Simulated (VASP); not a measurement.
# Si (Fd-3m) in VASP: single point with PBE

Aim: the single point of Si with PBE.

All numbers are computed with VASP 6.6.1; they aren't measurements. Logs are shortened: lines on timing, memory, paths and dates and some standing lists are left out, and cuts for length are marked.

### Step 1. The cell of the first run

The structure is cubic, space group Fd-3m (No. 227). The conventional cell has a = 5.470 Å, b = 5.470 Å, c = 5.470 Å, α = 90.00°, β = 90.00°, γ = 90.00°. Within 3.1 Å of Si (site symmetry -43m) lie 4 Si at 2.37 Å.

### Step 2. Single point, PBE

INCAR reads:

```
PREC = Accurate ; ENCUT = 500
EDIFF = 1E-6 ; ISMEAR = 0
SIGMA = 0.02 ; LREAL = F
LASPH = T ; NELM = 120
ALGO = Normal ; ISIF = 2
LWAVE = F ; LCHARG = F
GGA = PE ; NBANDS = 11
GGA_COMPAT = F
```

KPOINTS reads:

```
regular mesh
0
Gamma
  8 8 8
```

POSCAR reads:

```
Si
1.0
    0.0000000000      2.7350468820      2.7350468820
    2.7350468820      0.0000000000      2.7350468820
    2.7350468820      2.7350468820      0.0000000000
Si
2
Direct
    0.7500000000      0.7500000000      0.7500000000
    0.5000000000      0.5000000000      0.5000000000
```

Potentials or basis: VASP PAW PBE potentials, release 64 (Si).

Command:

```bash
$ cat potpaw_PBE.64/Si/POTCAR > POTCAR
$ mpirun -np 1 vasp_std > vasp.out
```

OUTCAR:

```text
PREC = Accurate
   ENCUT = 500
   EDIFF = 1E-6
   ISMEAR = 0
   LREAL = F
   LASPH = T
   NELM = 120
   ISIF = 2
   GGA = PE

 ion  position               nearest neighbor table
   1  0.750  0.750  0.750-   2 2.37   2 2.37   2 2.37   2 2.37
   2  0.500  0.500  0.500-   1 2.37   1 2.37   1 2.37   1 2.37

  LATTYP: Found a face centered cubic cell.
 ALAT       =     5.4700937640

  Lattice vectors:

 A1 = (   0.0000000000,   2.7350468820,   2.7350468820)
 A2 = (   2.7350468820,   0.0000000000,   2.7350468820)
 A3 = (   2.7350468820,   2.7350468820,   0.0000000000)

Analysis of symmetry for initial positions (statically):
=====================================================================
 Subroutine PRICEL returns:
 Original cell was already a primitive cell.

 Routine SETGRP: Setting up the symmetry group for a
 face centered cubic supercell.

 Subroutine GETGRP returns: Found 48 space group operations
 (whereof 24 operations were pure point group operations)
 out of a pool of 48 trial point group operations.

The static configuration has the point symmetry T_d .
 The point group associated with its full space group is O_h .

Analysis of symmetry for dynamics (positions and initial velocities):
=====================================================================
 Subroutine PRICEL returns:
 Original cell was already a primitive cell.

 Routine SETGRP: Setting up the symmetry group for a
 face centered cubic supercell.

 Subroutine GETGRP returns: Found 48 space group operations
 (whereof 24 operations were pure point group operations)
 out of a pool of 48 trial point group operations.

The dynamic configuration has the point symmetry T_d .
 The point group associated with its full space group is O_h .

 Subroutine INISYM returns: Found 48 space group operations
 (whereof 24 operations are pure point group operations),
 and found     1 'primitive' translations

----------------------------------------------------------------------------------------

                                     Primitive cell

  volume of cell :      40.9189

  direct lattice vectors                    reciprocal lattice vectors
     0.000000000  2.735046882  2.735046882    -0.182812223  0.182812223  0.182812223
     2.735046882  0.000000000  2.735046882     0.182812223 -0.182812223  0.182812223
     2.735046882  2.735046882  0.000000000     0.182812223  0.182812223 -0.182812223

  length of vectors
     3.867940394  3.867940394  3.867940394     0.316640058  0.316640058  0.316640058

  position of ions in fractional coordinates (direct lattice)
     0.750000000  0.750000000  0.750000000
     0.500000000  0.500000000  0.500000000

  ion indices of the primitive-cell ions
   primitive index   ion index
                 1           1
                 2           2

----------------------------------------------------------------------------------------

 KPOINTS: regular mesh

Automatic generation of k-mesh.
 Grid dimensions read from file:
 generate k-points for:    8    8    8

 Generating k-lattice:

  Cartesian coordinates                     Fractional coordinates (reciprocal lattice)
    -0.022851528  0.022851528  0.022851528     0.125000000  0.000000000  0.000000000
     0.022851528 -0.022851528  0.022851528     0.000000000  0.125000000  0.000000000
     0.022851528  0.022851528 -0.022851528     0.000000000  0.000000000  0.125000000

  Length of vectors
     0.039580007  0.039580007  0.039580007

  Shift w.r.t. Gamma in fractional coordinates (k-lattice)
     0.000000000  0.000000000  0.000000000

 Subroutine IBZKPT returns following result:
 ===========================================

 Found     29 irreducible k-points:

 Following reciprocal coordinates:
            Coordinates               Weight
  0.000000  0.000000  0.000000      1.000000
  0.125000  0.000000  0.000000      8.000000
  0.250000  0.000000  0.000000      8.000000
  0.375000  0.000000  0.000000      8.000000
  0.500000  0.000000  0.000000      4.000000
  0.125000  0.125000  0.000000      6.000000
[... 16 lines left out ...]
  0.500000  0.250000  0.125000     48.000000
 -0.375000  0.250000  0.125000     24.000000
 [... further k-points ...]
   k-points           NKPTS =     29   k-points in BZ     NKDIM =     29   number of bands    NBANDS=     11
   number of dos      NEDOS =    301   number of ions     NIONS =      2
   total plane-waves  NPLWV =  21952
   dimension x,y,z NGX =    28 NGY =   28 NGZ =   28
   dimension x,y,z NGXF=    56 NGYF=   56 NGZF=   56
   ions per type =               2
   NGX,Y,Z   is equivalent  to a cutoff of  12.03, 12.03, 12.03 a.u.
   NGXF,Y,Z  is equivalent  to a cutoff of  24.07, 24.07, 24.07 a.u.
 SYSTEM =  unknown system
   PREC   = accura    normal or accurate (medium, high low for compatibility)
   ISTART =      0    job   : 0-new  1-cont  2-samecut
   ICHARG =      2    charge: 1-file 2-atom 10-const
   ISPIN  =      1    spin polarized calculation?
   LNONCOLLINEAR =      F non collinear calculations
   LSORBIT =      F    spin-orbit coupling
   LASPH  =      T    aspherical Exc in radial PAW
   ENCUT  =  500.0 eV  36.75 Ry    6.06 a.u.   7.05  7.05  7.05*2*pi/ulx,y,z
   NELM   =    120;   NELMIN=  2; NELMDL= -5     # of ELM steps
   EDIFF  = 0.1E-05   stopping-criterion for ELM
   LREAL  =      F    real-space projection
   EDIFFG = 0.1E-04   stopping-criterion for IOM
   NSW    =      0    number of steps for IOM
   IBRION =     -1    ionic relax: 0-MD 1-quasi-New 2-CG
   NFREE  =      0    steps in history (QN), initial steepest desc. (CG)
   ISIF   =      2    stress and relaxation
   ISYM   =      2    0-nonsym 1-usesym 2-fastsym
   POTIM  = 0.5000    time-step for ionic-motion
   TEBEG  =    0.0;   TEEND  =   0.0 temperature during run
   PSTRESS=    0.0 pullay stress
   NELECT =       8.0000    total number of electrons
   NUPDOWN=      -1.0000    fix difference up-down
   EMIN   =  10.00;   EMAX   =-10.00  energy-range for DOS
   EFERMI =   0.00;   METHOD = LEGACY
   ISMEAR =     0;   SIGMA  =   0.02  broadening in eV -4-tet -1-fermi 0-gaus
   EFERMI_NEDOS =   21; number of points for ismear=-14 and -15
   IALGO  =     38    algorithm
   IMIX   =      4    mixing-type and parameters
     AMIX     =   0.40;   BMIX     =  1.00
     AMIX_MAG =   1.60;   BMIX_MAG =  1.00
  volume/ion in A,a.u.               =      20.46       138.07
  Fermi-wavevector in a.u.,A,eV,Ry     =   0.950160  1.795542 12.283393  0.902804
  Thomas-Fermi vector in A             =   2.078511
   LORBIT       =      0    0 simple, 1 ext, 2 COOP (PROOUT), +10 PAW based schemes
   GGA     = PE    functional components
   LHFCALC =     F    Hartree Fock is set to
   AEXX    =    0.0000 exact exchange contribution
   IVDW    =     0    specifies the selected vdW correction
   LEPSILON=     F    determine dielectric tensor
   LRPA    =     F    only Hartree local field effects (RPA)
 non-spin polarized calculation
 Gauss-broadening in eV      SIGMA  =   0.02
  energy-cutoff  :      500.00
  volume of cell :       40.92
 maximum number of plane-waves:      1056
   NGX = 15   NGY = 15   NGZ = 15

 number of electron       8.0000000 magnetization

 Free energy of the ion-electron system (eV)
  ---------------------------------------------------
  ext. energy  EPLUGINS =         0.00000000
  ---------------------------------------------------
  free energy    TOTEN  =       -10.84606292 eV

  energy without entropy =      -10.84606292  energy(sigma->0) =      -10.84606292

 E-fermi :   5.7097     XC(G=0):  -9.3237

 val. band max:        5.6098993561   @ k =   0.0000   0.0000   0.0000
 cond. band min:       6.2610692560   @ k =   0.3750   0.3750   0.0000
 fundamental gap:      0.6511698999
 Fermi energy:         5.7097076399

 k-point     1 :       0.0000    0.0000    0.0000
  band No.  band energies     occupation
      1      -6.2000      2.00000
      2       5.6099      2.00000
      3       5.6099      2.00000
      4       5.6099      2.00000
      5       8.1660      0.00000
      6       8.1660      0.00000
      7       8.1660      0.00000
      8       8.7353      0.00000
      9      13.3181      0.00000
     10      13.3181      0.00000
     11      13.4840      0.00000

 k-point     2 :       0.1250    0.0000    0.0000
  band No.  band energies     occupation
      1      -5.9996      2.00000
      2       4.0193      2.00000
      3       5.3277      2.00000
      4       5.3277      2.00000
      5       8.0505      0.00000
      6       8.5812      0.00000
      7       8.5812      0.00000
      8      10.1363      0.00000
      9      12.8455      0.00000
     10      12.8455      0.00000
     11      14.2594      0.00000

 k-point     3 :       0.2500    0.0000    0.0000
  band No.  band energies     occupation
      1      -5.4156      2.00000
      2       1.7249      2.00000
      3       4.8653      2.00000
      4       4.8653      2.00000
      5       7.5665      0.00000
      6       9.0991      0.00000
      7       9.0991      0.00000
      8      12.3549      0.00000
      9      12.7963      0.00000
     10      12.7963      0.00000
     11      14.5369      0.00000

 k-point     4 :       0.3750    0.0000    0.0000
  band No.  band energies     occupation
      1      -4.5417      2.00000
      2      -0.2583      2.00000
      3       4.5427      2.00000
      4       4.5427      2.00000
      5       7.2019      0.00000
      6       9.0626      0.00000
      7       9.0626      0.00000
      8      13.4453      0.00000
      9      14.1472      0.00000
     10      14.1472      0.00000
     11      15.1157      0.00000

 k-point     5 :       0.5000    0.0000    0.0000
  band No.  band energies     occupation
      1      -3.9230      2.00000
      2      -1.2555      2.00000
      3       4.4321      2.00000
      4       4.4321      2.00000
      5       7.0737      0.00000
      6       8.9592      0.00000
      7       8.9592      0.00000
      8      13.3104      0.00000
      9      16.1028      0.00000
     10      16.1028      0.00000
     11      16.7856      0.00000
[... 211 lines left out ...]
 k-point    21 :       0.5000    0.5000    0.0000
  band No.  band energies     occupation
      1      -2.1341      2.00000
      2      -2.1341      2.00000
      3       2.8176      2.00000
      4       2.8176      2.00000
      5       6.3624      0.00000
      6       6.3624      0.00000
      7      15.5399      0.00000
      8      15.5399      0.00000
      9      16.5145      0.00000
     10      16.5145      0.00000
     11      18.0496      0.00000

 k-point    22 :       0.3750    0.2500    0.1250
  band No.  band energies     occupation
      1      -4.8959      2.00000
      2       1.3423      2.00000
      3       2.9597      2.00000
      4       4.2106      2.00000
      5       8.0526      0.00000
      6       9.4342      0.00000
      7       9.8129      0.00000
      8      11.0486      0.00000
      9      13.3202      0.00000
     10      15.7104      0.00000
     11      16.5702      0.00000

 k-point    23 :       0.5000    0.2500    0.1250
  band No.  band energies     occupation
      1      -4.0271      2.00000
      2      -0.1762      2.00000
      3       2.3558      2.00000
      4       3.7236      2.00000
      5       8.4736      0.00000
      6       9.1387      0.00000
      7      10.5861      0.00000
      8      11.4862      0.00000
      9      14.5377      0.00000
     10      15.2331      0.00000
     11      17.5090      0.00000

 k-point    24 :      -0.3750    0.2500    0.1250
  band No.  band energies     occupation
      1      -3.3935      2.00000
      2      -1.0949      2.00000
      3       2.2244      2.00000
      4       3.5008      2.00000
      5       8.6320      0.00000
      6       8.7564      0.00000
      7      11.4545      0.00000
      8      12.6743      0.00000
      9      12.9140      0.00000
     10      16.1152      0.00000
     11      17.1583      0.00000

 [... further k-points ...]

------------------------ aborting loop because EDIFF is reached ----------------------------------------

  FORCE on cell =-STRESS in cart. coord.  units (eV):
  Direction    XX          YY          ZZ          XY          YZ          ZX
  --------------------------------------------------------------------------------------
  -------------------------------------------------------------------------------------
  Total       -0.0165896     -0.0165896     -0.0165896      0.0000000      0.0000000      0.0000000
  in kB       -0.6495632     -0.6495632     -0.6495632      0.0000000      0.0000000      0.0000000
  external PRESSURE =      -0.6495632 kB  Pullay stress =       0.0000000 kB

 VOLUME and BASIS-vectors are now :
 -----------------------------------------------------------------------------
  energy-cutoff  :      500.00
  volume of cell :       40.92
      direct lattice vectors                 reciprocal lattice vectors
     0.000000000  2.735046882  2.735046882    -0.182812223  0.182812223  0.182812223
     2.735046882  0.000000000  2.735046882     0.182812223 -0.182812223  0.182812223
     2.735046882  2.735046882  0.000000000     0.182812223  0.182812223 -0.182812223

 POSITION                                       TOTAL-FORCE (eV/Angst)
 -----------------------------------------------------------------------------------
      4.10257      4.10257      4.10257        -0.000000     -0.000000     -0.000000
      2.73505      2.73505      2.73505         0.000000      0.000000      0.000000
 -----------------------------------------------------------------------------------
    total drift:                               -0.000000      0.000000     -0.000000

  FREE ENERGIE OF THE ION-ELECTRON SYSTEM (eV)
  ---------------------------------------------------
  free  energy   TOTEN  =       -10.8460629179 eV

  energy  without entropy=      -10.8460629179  energy(sigma->0) =      -10.84606292
```

Run time: 13 s. Hardware: 1 thread of AMD EPYC 9R14 (Zen 4), shared host; peak memory 0.12 GiB.

Results:

```yaml
Free_energy: -10.8461 eV
Pressure: -0.1 GPa
Band_gap_on_the_k_mesh: 0.65 eV, indirect (least direct gap 2.56 eV)
```

Levels at points of the mesh, in eV from the valence-band top:
```csv
k point,band 1,band 2,band 3,band 4,band 5,band 6,band 7,band 8
"(0.00, 0.00, 0.00)",-11.81,0.00,0.00,0.00,2.56,2.56,2.56,3.13
"(0.50, 0.00, 0.00)",-9.53,-6.87,-1.18,-1.18,1.46,3.35,3.35,7.70
"(0.50, 0.50, 0.00)",-7.74,-7.74,-2.79,-2.79,0.75,0.75,9.93,9.93
```

A k mesh can miss the band edges.
